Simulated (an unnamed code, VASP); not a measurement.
## Cross-check of SnTe between VASP and the unnamed code

Wanted: the spread between two codes on one cell, functional and k mesh. The cell is taken from a series of runs on this material, whose earlier steps may have relaxed, scaled, displaced or heated it; both programs get it as it stands.

Program: the unnamed code. Level of theory: plane waves, with VASP 6.6.1 beside it; PBEsol. Results are calculated unless marked as measured.

## 1. Set-up

Symmetry: C222_1, No. 20, orthorhombic system. Conventional cell: a = 7.083 Å, b = 7.083 Å, c = 7.083 Å, α = 90.00°, β = 90.00°, γ = 90.00°. Nearest to Sn lie 4 Te at 2.94 to 3.26 Å. Nearest to Te lie 4 Sn at 2.94 to 3.26 Å. Farther neighbours and most contacts between anions are not listed.

Coordinates:

```cif
data_structure
_symmetry_space_group_name_H-M 'C222_1'
_symmetry_Int_Tables_number 20
_cell_length_a 7.0834
_cell_length_b 7.0834
_cell_length_c 7.0834
_cell_angle_alpha 90.000
_cell_angle_beta 90.000
_cell_angle_gamma 90.000
_cell_volume 355.41
loop_
_atom_site_label
_atom_site_type_symbol
_atom_site_symmetry_multiplicity
_atom_site_Wyckoff_symbol
_atom_site_fract_x
_atom_site_fract_y
_atom_site_fract_z
_atom_site_occupancy
Sn1 Sn 4 b 0.50000 0.27394 0.25000 1
Te1 Te 4 a 0.31353 0.00000 0.00000 1
```

## 2. The unnamed code: single point, PBEsol, pair 1

The unnamed code runs on its PAW soft_1 files.

A single point takes one fixed geometry, so differences don't come from the geometry; what else differs is listed under the comparison.

input.yaml reads:

```yaml
crystal:
  lattice:
    - [0.0, -3.5416960247, -3.5416960247]
    - [0.0, 3.5416960247, -3.5416960247]
    - [7.0833920494, 0.0, 0.0]
  atoms:
    - { symbol: Sn, position: [0.5239443781, 0.5239443781, 0.5] }
    - { symbol: Sn, position: [-0.0239443781, -0.0239443781, 0.0] }
    - { symbol: Te, position: [0.0635288852, 0.4364711148, 0.25] }
    - { symbol: Te, position: [0.4364711148, 0.0635288852, 0.75] }
kpoints:
  mp_grid: { grid: [8, 8, 6] }
hamiltonian:
  xc: pbesol
  pseudopotentials: { kind: paw, paw: { folder: soft_1 }, xc_functional: pbe }
scf:
  occupations: { method: methfessel_paxton, width: 0.2 }
output:
  forces: true
  stress: true
  eigenvalues: true
```

Command:

```console
$ dft run input.yaml --threads 4 --pin off --max-ram 10240MiB --backend cpu --events-out ev --progress --plain --runs-dir out
```

Numbers of over 12 decimals in the logs are rounded to 6 here.

The log of the run:

```text
Engine: dft, x86_64-unknown-linux-gnu
Pseudopotentials: kind: paw
Pseudopotential: Sn, paw, valence charge 14, recommended cutoff 420 eV (normal), soft_1/Sn.paw
Pseudopotential: Te, paw, valence charge 16, recommended cutoff 420 eV (normal), soft_1/Te.paw
Functional definition: PBEsol
  exchange = pbesol_x
  correlation = pbesol_c
Crystal: 4 atoms, lattice volume = 177.703 Å³
Basis set: ecut = 420 eV, 3531 PW (Γ), exchange–correlation on 72×72×96 points (8 copies of the dense FFT grid, shifted against one another)
Bands: 36, of which v1, the nominal top of the filled ones, is band 30 counted from 1 (29 counted from 0)
Symmetry: 4 space group operations
Space group: C2221 (ITA 20), of the structure as read, at distance tolerance 5.6e-5 Å
k-points: 84 of 384 (time reversal used)
Non-local potential: Sn, projectors of the file, l = 0: 2, l = 1: 2, l = 2: 2, l = 3: 1
Non-local potential: Te, projectors of the file, l = 0: 2, l = 1: 2, l = 2: 2, l = 3: 1
PAW form: soft (Blöchl's): semilocal exchange-correlation on the pseudo side does not see the compensation charge
PAW frozen core: Sn, regenerated for the run's functional, and the local potential with it (the file was generated under x = pbe(κ = 0.804, μ = 0.219515), c = pbe(β = 0.066725))
PAW frozen core: Te, regenerated for the run's functional, and the local potential with it (the file was generated under x = pbe(κ = 0.804, μ = 0.219515), c = pbe(β = 0.066725))
PAW one-centre angular grid: Sn, 590 points (default); XC on 64 Gauss nodes
PAW one-centre angular grid: Te, 590 points (default); XC on 64 Gauss nodes
Initial density: superposition of atomic densities (chi_scale 0.1, normalization cell, long waves kept (reshape's long-wave potential 0.00 eV rms))
Initial wavefunctions: pseudopotential atomic-orbital guess
Functional: x = pbesol(κ = 0.804, μ = 0.123457), c = pbesol(β = 0.046)
SCF iter   1: F=—  HF=-25702.714215 eV  |F-HF|=—  |Δ(HF+E_count)|=         —  Δρ=1.26e-2  dr2=4.86e-1  ethr=3.10e-3  ⟨swp⟩=7.4  Hψ=12669  notcnv=0
preconditioner: auto → Resta (q_TF=auto, 2.277 Å⁻¹)  ε∞=3.9  [insulator: Δε(μ)=0.147 eV  Ē_g=7.285 eV  σ=0.200 eV  W_gap=0.57  n_scr=36 (ndim 8)  ℏωp=12.5 eV  f_vac=0.128  D(μ)=0.07/eV (n_scr^D=0)  ε∞_Penn≈3.9]
SCF iter   2: F=—  HF=-25702.632665 eV  |F-HF|=—  |Δ(HF+E_count)|=   8.15e-2  S|Δr|=    0.00e0  Δρ=7.25e-3  dr2=1.50e-1  ethr=8.11e-4  ⟨swp⟩=1.3  Hψ=3750  notcnv=0  defer=48
preconditioner: auto → Kerker (q_TF=auto, 2.277 Å⁻¹)  [metal: Δε(μ)=0.041 eV  Ē_g=7.223 eV  σ=0.200 eV  W_gap=0.17  n_scr=36 (ndim 8)  ℏωp=12.5 eV  f_vac=0.139  D(μ)=0.10/eV (n_scr^D=0)]
SCF iter   3: F=—  HF=-25702.607918 eV  |F-HF|=—  |Δ(HF+E_count)|=   2.47e-2  S|Δr|=    0.00e0  Δρ=1.66e-3  dr2=9.60e-3  ethr=2.50e-4  ⟨swp⟩=2.1  Hψ=3474  notcnv=0  defer=48
SCF iter   4: F=—  HF=-25702.610325 eV  |F-HF|=—  |Δ(HF+E_count)|=   2.41e-3  S|Δr|=    0.00e0  Δρ=6.47e-4  dr2=1.48e-3  ethr=1.60e-5  ⟨swp⟩=2.0  Hψ=4600  notcnv=0  defer=48
SCF iter   5: F=—  HF=-25702.610994 eV  |F-HF|=—  |Δ(HF+E_count)|=   6.69e-4  S|Δr|=    0.00e0  Δρ=3.48e-4  dr2=5.29e-4  ethr=2.47e-6  ⟨swp⟩=2.0  Hψ=4588  notcnv=0  defer=48
SCF iter   6: F=—  HF=-25702.611728 eV  |F-HF|=—  |Δ(HF+E_count)|=   7.34e-4  S|Δr|=    0.00e0  Δρ=1.20e-4  dr2=3.07e-5  ethr=8.82e-7  ⟨swp⟩=2.0  Hψ=3811  notcnv=0  defer=48
SCF iter   7: F=—  HF=-25702.611786 eV  |F-HF|=—  |Δ(HF+E_count)|=   5.82e-5  S|Δr|=    0.00e0  Δρ=4.19e-5  dr2=4.23e-6  ethr=5.12e-8  ⟨swp⟩=2.0  Hψ=5520  notcnv=0  defer=52
SCF iter   8: F=—  HF=-25702.611794 eV  |F-HF|=—  |Δ(HF+E_count)|=   7.93e-6  S|Δr|=    0.00e0  Δρ=1.44e-5  dr2=5.56e-7  ethr=7.05e-9  ⟨swp⟩=2.0  Hψ=4673  notcnv=0  defer=58
SCF iter   9: F=-25702.611795 eV  HF=-25702.611795 eV  |F-HF|=7.19e-8  |Δ(HF+E_count)|=   1.17e-6  S|Δr|=    0.00e0  Δρ=4.03e-6  dr2=6.06e-8  ethr=1.67e-10  ⟨swp⟩=11.1  Hψ=14521  notcnv=0
SCF 1 converged in 9 iterations: F = -25702.611795 eV  dr2 = 6.06e-8
  greatest PAW one-centre occupation: 0.998 electrons in one spin orbital (limit 2), on the Te atom at site 3 (counted from 0), in its partial waves of l = 2
SCF converged after 9 iterations
Stability not checked: this state was not tested for a lower state beside it, because cold or Methfessel-Paxton smearing, or corrected tetrahedra, fill the levels in a way that the test cannot read (fill_not_monotonic; see scf.lower_state_search)
Free energy (F): -25702.611795 eV
Harris-Foulkes:  -25702.611795 eV  (|F-HF|=7.19e-8)
Internal energy: -25702.615944 eV  (E = F + TS)
E sigma→0 (E₀):  -25702.612833 eV
Entropy (-TS):   0.004149 eV (1.037 meV/atom)
Fermi energy:    5.410188 eV
Step filling:    the computed levels leave a gap of 0.0064 eV = 0.0 smearing widths at the electron count; against every level under it full and every level over it empty, smearing changes F+E_penalty+E_count by +0.660 meV and its σ→0 estimate by -0.377 meV
--- Per-component energies (eV) ---
  E_band       = -942.807857
  E_kinetic    = 675.912985
  E_local      = -6939.892705  (includes V_loc(G=0)·N_el)
  E_nonlocal   = 431.101977
  E_hartree    = 3343.176424
  E_xc         = -490.017619
  E_vxc        = -360.867580  (∫ρ·V_xc dr)
  E_paw        = -17776.074951  (= ΣΔE_a)
  E_vpaw       = -1435.422391  (= ΣTr[D̂ρ^β])
  E_aug_tail   = 0.000757  (compensation charges beyond the density's cutoff)
  E_ewald      = -4948.142114
  E_core_change = 1.319302  (= ΣΔE_core)
  E_smearing   = 0.004149  (= −TS)
  E_closure    = 0.000000  (closes the sum)
  Σ components = -25702.611795   (vs F -25702.611795, Δ=0.00e0)
--- Forces (eV/Å), atoms counted from 1 ---
  atom   1  Sn     0.00000000     0.00000000    -0.18948173
  atom   2  Sn     0.00000000     0.00000000     0.18948173
  atom   3  Te     0.00000000     0.16107006    -0.00000000
  atom   4  Te     0.00000000    -0.16107006     0.00000000
  max |Σ_I F_I| component: 4.16e-17 eV/Å
--- Stress (GPa, compression-positive) ---
       -0.246685       0.000000       0.000000
        0.000000      -0.411697       0.000000
        0.000000       0.000000      -1.029394
  P = ⅓ Tr σ = -0.5626 GPa (-5.626 kbar)
--- Band table (eV; the first three rows and the last of 84) ---
  k-point 0: bands = [... 26 lower, 3.3891, 3.5521, 3.6849, 4.3754, 5.4483, 6.3009, 6.3543, 6.9480, ... 2 higher]
  k-point 1: bands = [... 26 lower, 3.2811, 3.3856, 3.8766, 4.4436, 5.4767, 6.1472, 6.5254, 7.1660, ... 2 higher]
  k-point 2: bands = [... 26 lower, 2.9969, 3.0699, 4.2605, 4.5486, 5.5328, 5.8615, 7.0428, 7.6156, ... 2 higher]
  k-point 83: bands = [... 26 lower, 2.0128, 2.0128, 5.2239, 5.2239, 6.7988, 6.7988, 7.8281, 7.8281, ... 2 higher]
```

Elapsed: 6 s, on 4 threads of Intel Xeon 6975P-C (Granite Rapids), shared host; peak memory 0.7 GiB.

The run ends at a pressure of -0.56 GPa, with forces up to 0.19 eV/Å.

## 3. VASP: single point, PBEsol, pair 1

The same cell, functional, mesh and smearing now go to VASP, with its own data sets.

Lines of VASP's logs that name or quote its potential files are left out.

INCAR reads:

```
SYSTEM = SnTe
PREC = Accurate
ENCUT = 500
EDIFF = 1E-06
NELM = 120
ISMEAR = 1
SIGMA = 0.2
LREAL = .FALSE.
ALGO = Normal
GGA = PS
NBANDS = 26
LORBIT = 11
LWAVE = .FALSE.
LCHARG = .FALSE.
ISIF = 2
LASPH = .TRUE.
GGA_COMPAT = .FALSE.
KPAR = 2
```

POSCAR reads:

```
SnTe
1.0
    0.0000000000     -3.5416960247     -3.5416960247
    0.0000000000      3.5416960247     -3.5416960247
    7.0833920494      0.0000000000      0.0000000000
Sn Te
2 2
Direct
    0.5239443781      0.5239443781      0.5000000000
    0.9760556219      0.9760556219      0.0000000000
    0.0635288852      0.4364711148      0.2500000000
    0.4364711148      0.0635288852      0.7500000000
```

KPOINTS reads:

```
Automatic mesh
0
Gamma
8 8 6
0 0 0
```

PAW data sets: Sn_d and Te (PBE family, release 64).

Command:

```console
$ mpirun -np 2 vasp_std
```

The log of the run:

```text
[banner, memory and clock lines left out]
running    2 mpi-ranks, on    1 nodes
 distrk:  each k-point on    1 cores,    2 groups
 distr:  one band on    1 cores,    1 groups

 POSCAR found type information on POSCAR SnTe
 POSCAR found :  2 types and       4 ions
|                                                                             |
|               ----> ADVICE to this user running VASP <----                  |
|                                                                             |
|     You enforced a specific xc type in the INCAR file but a different       |
|     [... a line on the potential file left out ...]
|     I HOPE YOU KNOW WHAT YOU ARE DOING!                                     |
|                                                                             |

 LDA part: xc-table for (Slater+PW92), standard interpolation
 POSCAR, INCAR and KPOINTS ok, starting setup
 FFT: planning ... GRIDC
 FFT: planning ... GRID_SOFT
 FFT: planning ... GRID
 WAVECAR not read
 entering main loop
       N       E                     dE             d eps       ncg     rms          rms(c)
DAV:   1     0.309036188786E+03    0.30904E+03   -0.17750E+04  4368   0.161E+03
DAV:   2     0.238623253104E+02   -0.28517E+03   -0.28035E+03  4522   0.380E+02
DAV:   3    -0.138162449429E+02   -0.37679E+02   -0.36892E+02  5506   0.143E+02
DAV:   4    -0.154896777099E+02   -0.16734E+01   -0.16688E+01  4892   0.310E+01
DAV:   5    -0.155558644192E+02   -0.66187E-01   -0.66165E-01  6476   0.640E+00    0.661E+00
DAV:   6    -0.152862380771E+02    0.26963E+00   -0.64318E-01  5184   0.415E+00    0.442E+00
DAV:   7    -0.152744889297E+02    0.11749E-01   -0.23004E-01  5346   0.182E+00    0.103E+00
DAV:   8    -0.152715879589E+02    0.29010E-02   -0.32788E-02  4676   0.107E+00    0.537E-01
DAV:   9    -0.152727505480E+02   -0.11626E-02   -0.44146E-03  4522   0.362E-01    0.110E-01
DAV:  10    -0.152726832043E+02    0.67344E-04   -0.74581E-04  5158   0.173E-01    0.428E-02
DAV:  11    -0.152728632147E+02   -0.18001E-03   -0.30647E-04  4628   0.803E-02    0.295E-02
DAV:  12    -0.152728800237E+02   -0.16809E-04   -0.50617E-05  4382   0.346E-02    0.583E-03
DAV:  13    -0.152728823228E+02   -0.22991E-05   -0.51249E-06  4084   0.127E-02    0.709E-03
DAV:  14    -0.152728828844E+02   -0.56160E-06   -0.80710E-07  3252   0.628E-03
   1 F= -.15272883E+02 E0= -.15274278E+02  d E =0.418526E-02
```

From OUTCAR (step 3):

```text
ion  position               nearest neighbor table
   1  0.524  0.524  0.500-   3 2.94   4 2.94   3 3.26   4 3.26
   2  0.976  0.976  0.000-   3 2.94   4 2.94   3 3.26   4 3.26
   3  0.064  0.436  0.250-   1 2.94   2 2.94   2 3.26   1 3.26
   4  0.436  0.064  0.750-   1 2.94   2 2.94   2 3.26   1 3.26

  LATTYP: Found a simple tetragonal cell.
 ALAT       =     5.0087145519
 C/A-ratio  =     1.4142135624

 Subroutine GETGRP returns: Found  4 space group operations
 (whereof  2 operations were pure point group operations)

The static configuration has the point symmetry C_2 .
 The point group associated with its full space group is D_2 .

 Found     84 irreducible k-points:

   k-points           NKPTS =     84   k-points in BZ     NKDIM =     84   number of bands    NBANDS=     26

   dimension x,y,z NGX =    40 NGY =   40 NGZ =   54
   dimension x,y,z NGXF=    80 NGYF=   80 NGZF=  108

   ENCUT  =  500.0 eV  36.75 Ry    6.06 a.u.   9.13  9.13 12.91*2*pi/ulx,y,z

   NELECT =      40.0000    total number of electrons

 k-points in reciprocal lattice and weights: Automatic mesh
   0.00000000  0.00000000  0.00000000       0.003
   0.12500000  0.00000000  0.00000000       0.010
   0.25000000  0.00000000  0.00000000       0.010
   0.37500000  0.00000000  0.00000000       0.010
   0.50000000  0.00000000  0.00000000       0.005
   0.12500000  0.12500000  0.00000000       0.005
  -0.12500000  0.12500000  0.00000000       0.005
   0.25000000  0.12500000  0.00000000       0.010
  -0.12500000  0.25000000  0.00000000       0.010
[...]
0.50000000  0.37500000  0.50000000       0.010
   0.50000000  0.50000000  0.50000000       0.003

 average (electrostatic) potential at core
       1-103.6590       2-103.6590       3 -90.6611       4 -90.6611

 E-fermi :   3.4775

 k-point     1 :       0.0000    0.0000    0.0000
  band No.  band energies     occupation
    ...
     17       1.4561      2.00000
     18       1.6191      2.00000
     19       1.7521      2.00000
     20       2.4453      2.00000
     21       3.5141      0.69564
     22       4.3629     -0.00000
     23       4.4167     -0.00000
     24       5.0110     -0.00000
     25       6.5362     -0.00000
     26       7.5677      0.00000

 k-point     2 :       0.1250    0.0000    0.0000
  band No.  band energies     occupation
    ...
     16       0.3580      2.00000
     17       1.4286      2.00000
     18       1.5189      2.00000
     19       1.7442      2.00000
     20       2.6533      2.00000
     21       3.7830     -0.05281
     22       4.4335     -0.00000
     23       4.6070     -0.00000
     24       5.0695     -0.00000
     25       6.5633     -0.00000
    ...

 k-point     3 :       0.2500    0.0000    0.0000
  band No.  band energies     occupation
    ...
     16       0.3782      2.00000
     17       1.0302      2.00000
     18       1.4354      2.00000
     19       1.9870      2.00000
     20       2.7945      2.00002
     21       4.4091     -0.00000
     22       4.5392     -0.00000
     23       5.1403     -0.00000
     24       5.4087     -0.00000
     25       6.3804     -0.00000
    ...

  Total       -0.2635782     -0.4671354     -1.1143042      0.0000000      0.0000000      0.0000000
  in kB       -2.3764369     -4.2117201    -10.0466319      0.0000000      0.0000000      0.0000000
  external PRESSURE =      -5.5449297 kB  Pullay stress =       0.0000000 kB

  energy-cutoff  :      500.00
  volume of cell :      177.70
      direct lattice vectors                 reciprocal lattice vectors
     0.000000000 -3.541696025 -3.541696025     0.000000000 -0.141175300 -0.141175300
     0.000000000  3.541696025 -3.541696025     0.000000000  0.141175300 -0.141175300
     7.083392049  0.000000000  0.000000000     0.141175300  0.000000000  0.000000000

 POSITION                                       TOTAL-FORCE (eV/Angst)
 -----------------------------------------------------------------------------------
      3.54170      0.00000     -3.71130        -0.000000      0.000000     -0.201020
      0.00000      0.00000     -6.91378        -0.000000      0.000000      0.201020
      1.77085      1.32085     -1.77085         0.000000      0.167299      0.000000
      5.31254     -1.32085     -1.77085        -0.000000     -0.167299      0.000000
 -----------------------------------------------------------------------------------
    total drift:                               -0.000000     -0.000000     -0.000000

  FREE ENERGIE OF THE ION-ELECTRON SYSTEM (eV)
  ---------------------------------------------------
  free  energy   TOTEN  =       -15.2728828844 eV

  energy  without entropy=      -15.2770681451  energy(sigma->0) =      -15.27427797

 total charge
# of ion       s       p       d       tot
------------------------------------------
    1        1.379   0.738   9.965  12.082
    2        1.379   0.738   9.965  12.082
    3        1.389   1.962   0.019   3.370
    4        1.389   1.962   0.019   3.370
--------------------------------------------------
tot          5.536   5.400  19.968  30.904

[... 3 further parts left out ...]
```

The run ends at a pressure of -0.55 GPa, with forces up to 0.20 eV/Å.

## 4. Side by side

Known differences besides the potentials themselves: the data sets hold 60 valence electrons in the unnamed code (on its PAW soft_1 files) and 40 in VASP; the cutoff is 420 eV in the unnamed code and 500 eV in VASP; the unnamed code makes its cores anew for this functional, VASP keeps those of its PBE data sets. Total energies have different zeros and are not compared.

The two programs side by side:

```
      quantity  unnamed  VASP  difference
pressure (GPa)   -0.56  -0.55       -0.01
```

Forces (eV/Å; atoms numbered as in POSCAR):

```
atom       unnamed x, y, z          VASP x, y, z
 Sn1  0.000, 0.000, -0.189  0.000, 0.000, -0.201
 Sn2   0.000, 0.000, 0.189   0.000, 0.000, 0.201
 Te3   0.000, 0.161, 0.000   0.000, 0.167, 0.000
 Te4  0.000, -0.161, 0.000  0.000, -0.167, 0.000
```

The forces differ by 5.3 meV/Å r.m.s., which is 5.0 % of the r.m.s. force of 0.107 eV/Å (both taken over all components).

## 5. VASP: single point, PBEsol, pair 2

A single point takes one fixed geometry, so differences don't come from the geometry; what else differs is listed under the comparison.

INCAR is that of step 3.

POSCAR reads:

```
SnTe
1.0
    0.0000000000     -3.5416960247     -3.5416960247
    0.0000000000      3.5416960247     -3.5416960247
    7.0833920494      0.0000000000      0.0000000000
Sn Te
2 2
Direct
    0.5319258374      0.5319258374      0.5000000000
    0.9680741626      0.9680741626      0.0000000000
    0.0847051802      0.4152948198      0.2500000000
    0.4152948198      0.0847051802      0.7500000000
```

KPOINTS is that of step 3.

Command:

```console
$ mpirun -np 2 vasp_std
```

The log of the run:

```text
[banner, memory and clock lines left out]
running    2 mpi-ranks, on    1 nodes
[...]
[... a notice as in an earlier step ...]

 LDA part: xc-table for (Slater+PW92), standard interpolation
 POSCAR, INCAR and KPOINTS ok, starting setup
[...]
entering main loop
       N       E                     dE             d eps       ncg     rms          rms(c)
DAV:   1     0.308371067596E+03    0.30837E+03   -0.17540E+04  4368   0.163E+03
DAV:   2     0.240786881115E+02   -0.28429E+03   -0.27958E+03  4476   0.381E+02
DAV:   3    -0.137901008885E+02   -0.37869E+02   -0.37187E+02  5492   0.143E+02
DAV:   4    -0.154645291784E+02   -0.16744E+01   -0.16699E+01  4932   0.310E+01
[...]
DAV:  12    -0.152193639019E+02   -0.11734E-04   -0.76390E-05  5044   0.417E-02    0.128E-02
DAV:  13    -0.152193656491E+02   -0.17472E-05   -0.70419E-06  4116   0.144E-02    0.671E-03
DAV:  14    -0.152193660847E+02   -0.43561E-06   -0.76045E-07  3252   0.539E-03
   1 F= -.15219366E+02 E0= -.15220462E+02  d E =0.328913E-02
```

From OUTCAR (step 5):

```text
  Total       -0.4003688     -1.0448483     -1.5782775      0.0000000      0.0000000      0.0000000
  in kB       -3.6097486     -9.4204137    -14.2298431      0.0000000      0.0000000      0.0000000
  external PRESSURE =      -9.0866684 kB  Pullay stress =       0.0000000 kB

 POSITION                                       TOTAL-FORCE (eV/Angst)
 -----------------------------------------------------------------------------------
      3.54170      0.00000     -3.76784         0.000000     -0.000000     -0.257442
      0.00000      0.00000     -6.85725         0.000000     -0.000000      0.257442
      1.77085      1.17085     -1.77085         0.000000      0.369924      0.000000
      5.31254     -1.17085     -1.77085         0.000000     -0.369924      0.000000
 -----------------------------------------------------------------------------------
    total drift:                                0.000000      0.000000      0.000000

  FREE ENERGIE OF THE ION-ELECTRON SYSTEM (eV)
  ---------------------------------------------------
  free  energy   TOTEN  =       -15.2193660847 eV

  energy  without entropy=      -15.2226552140  energy(sigma->0) =      -15.22046246

[... 2 parts as in an earlier step ...]

[... 1 further part left out ...]
[key lines of the parts left out:]
E-fermi :   3.4829
```

The run ends at a pressure of -0.91 GPa, with forces up to 0.37 eV/Å.

[end of part 1 of 2]

[Lines on the potential files, build, host, timing and source positions are cut from VASP's logs without a mark.]

[Logs are printed without paths, hosts, clocks, repeated set-up lines and the standing remarks that a program may print on its own settings, such as how far it seeks lower states.]

[Hosts, paths, dates, database ids (printed as entryN), source tags and the programs' standing remarks are cut or masked in the printed files.]

[VASP runs that did not converge can be left out without a line of their own.]
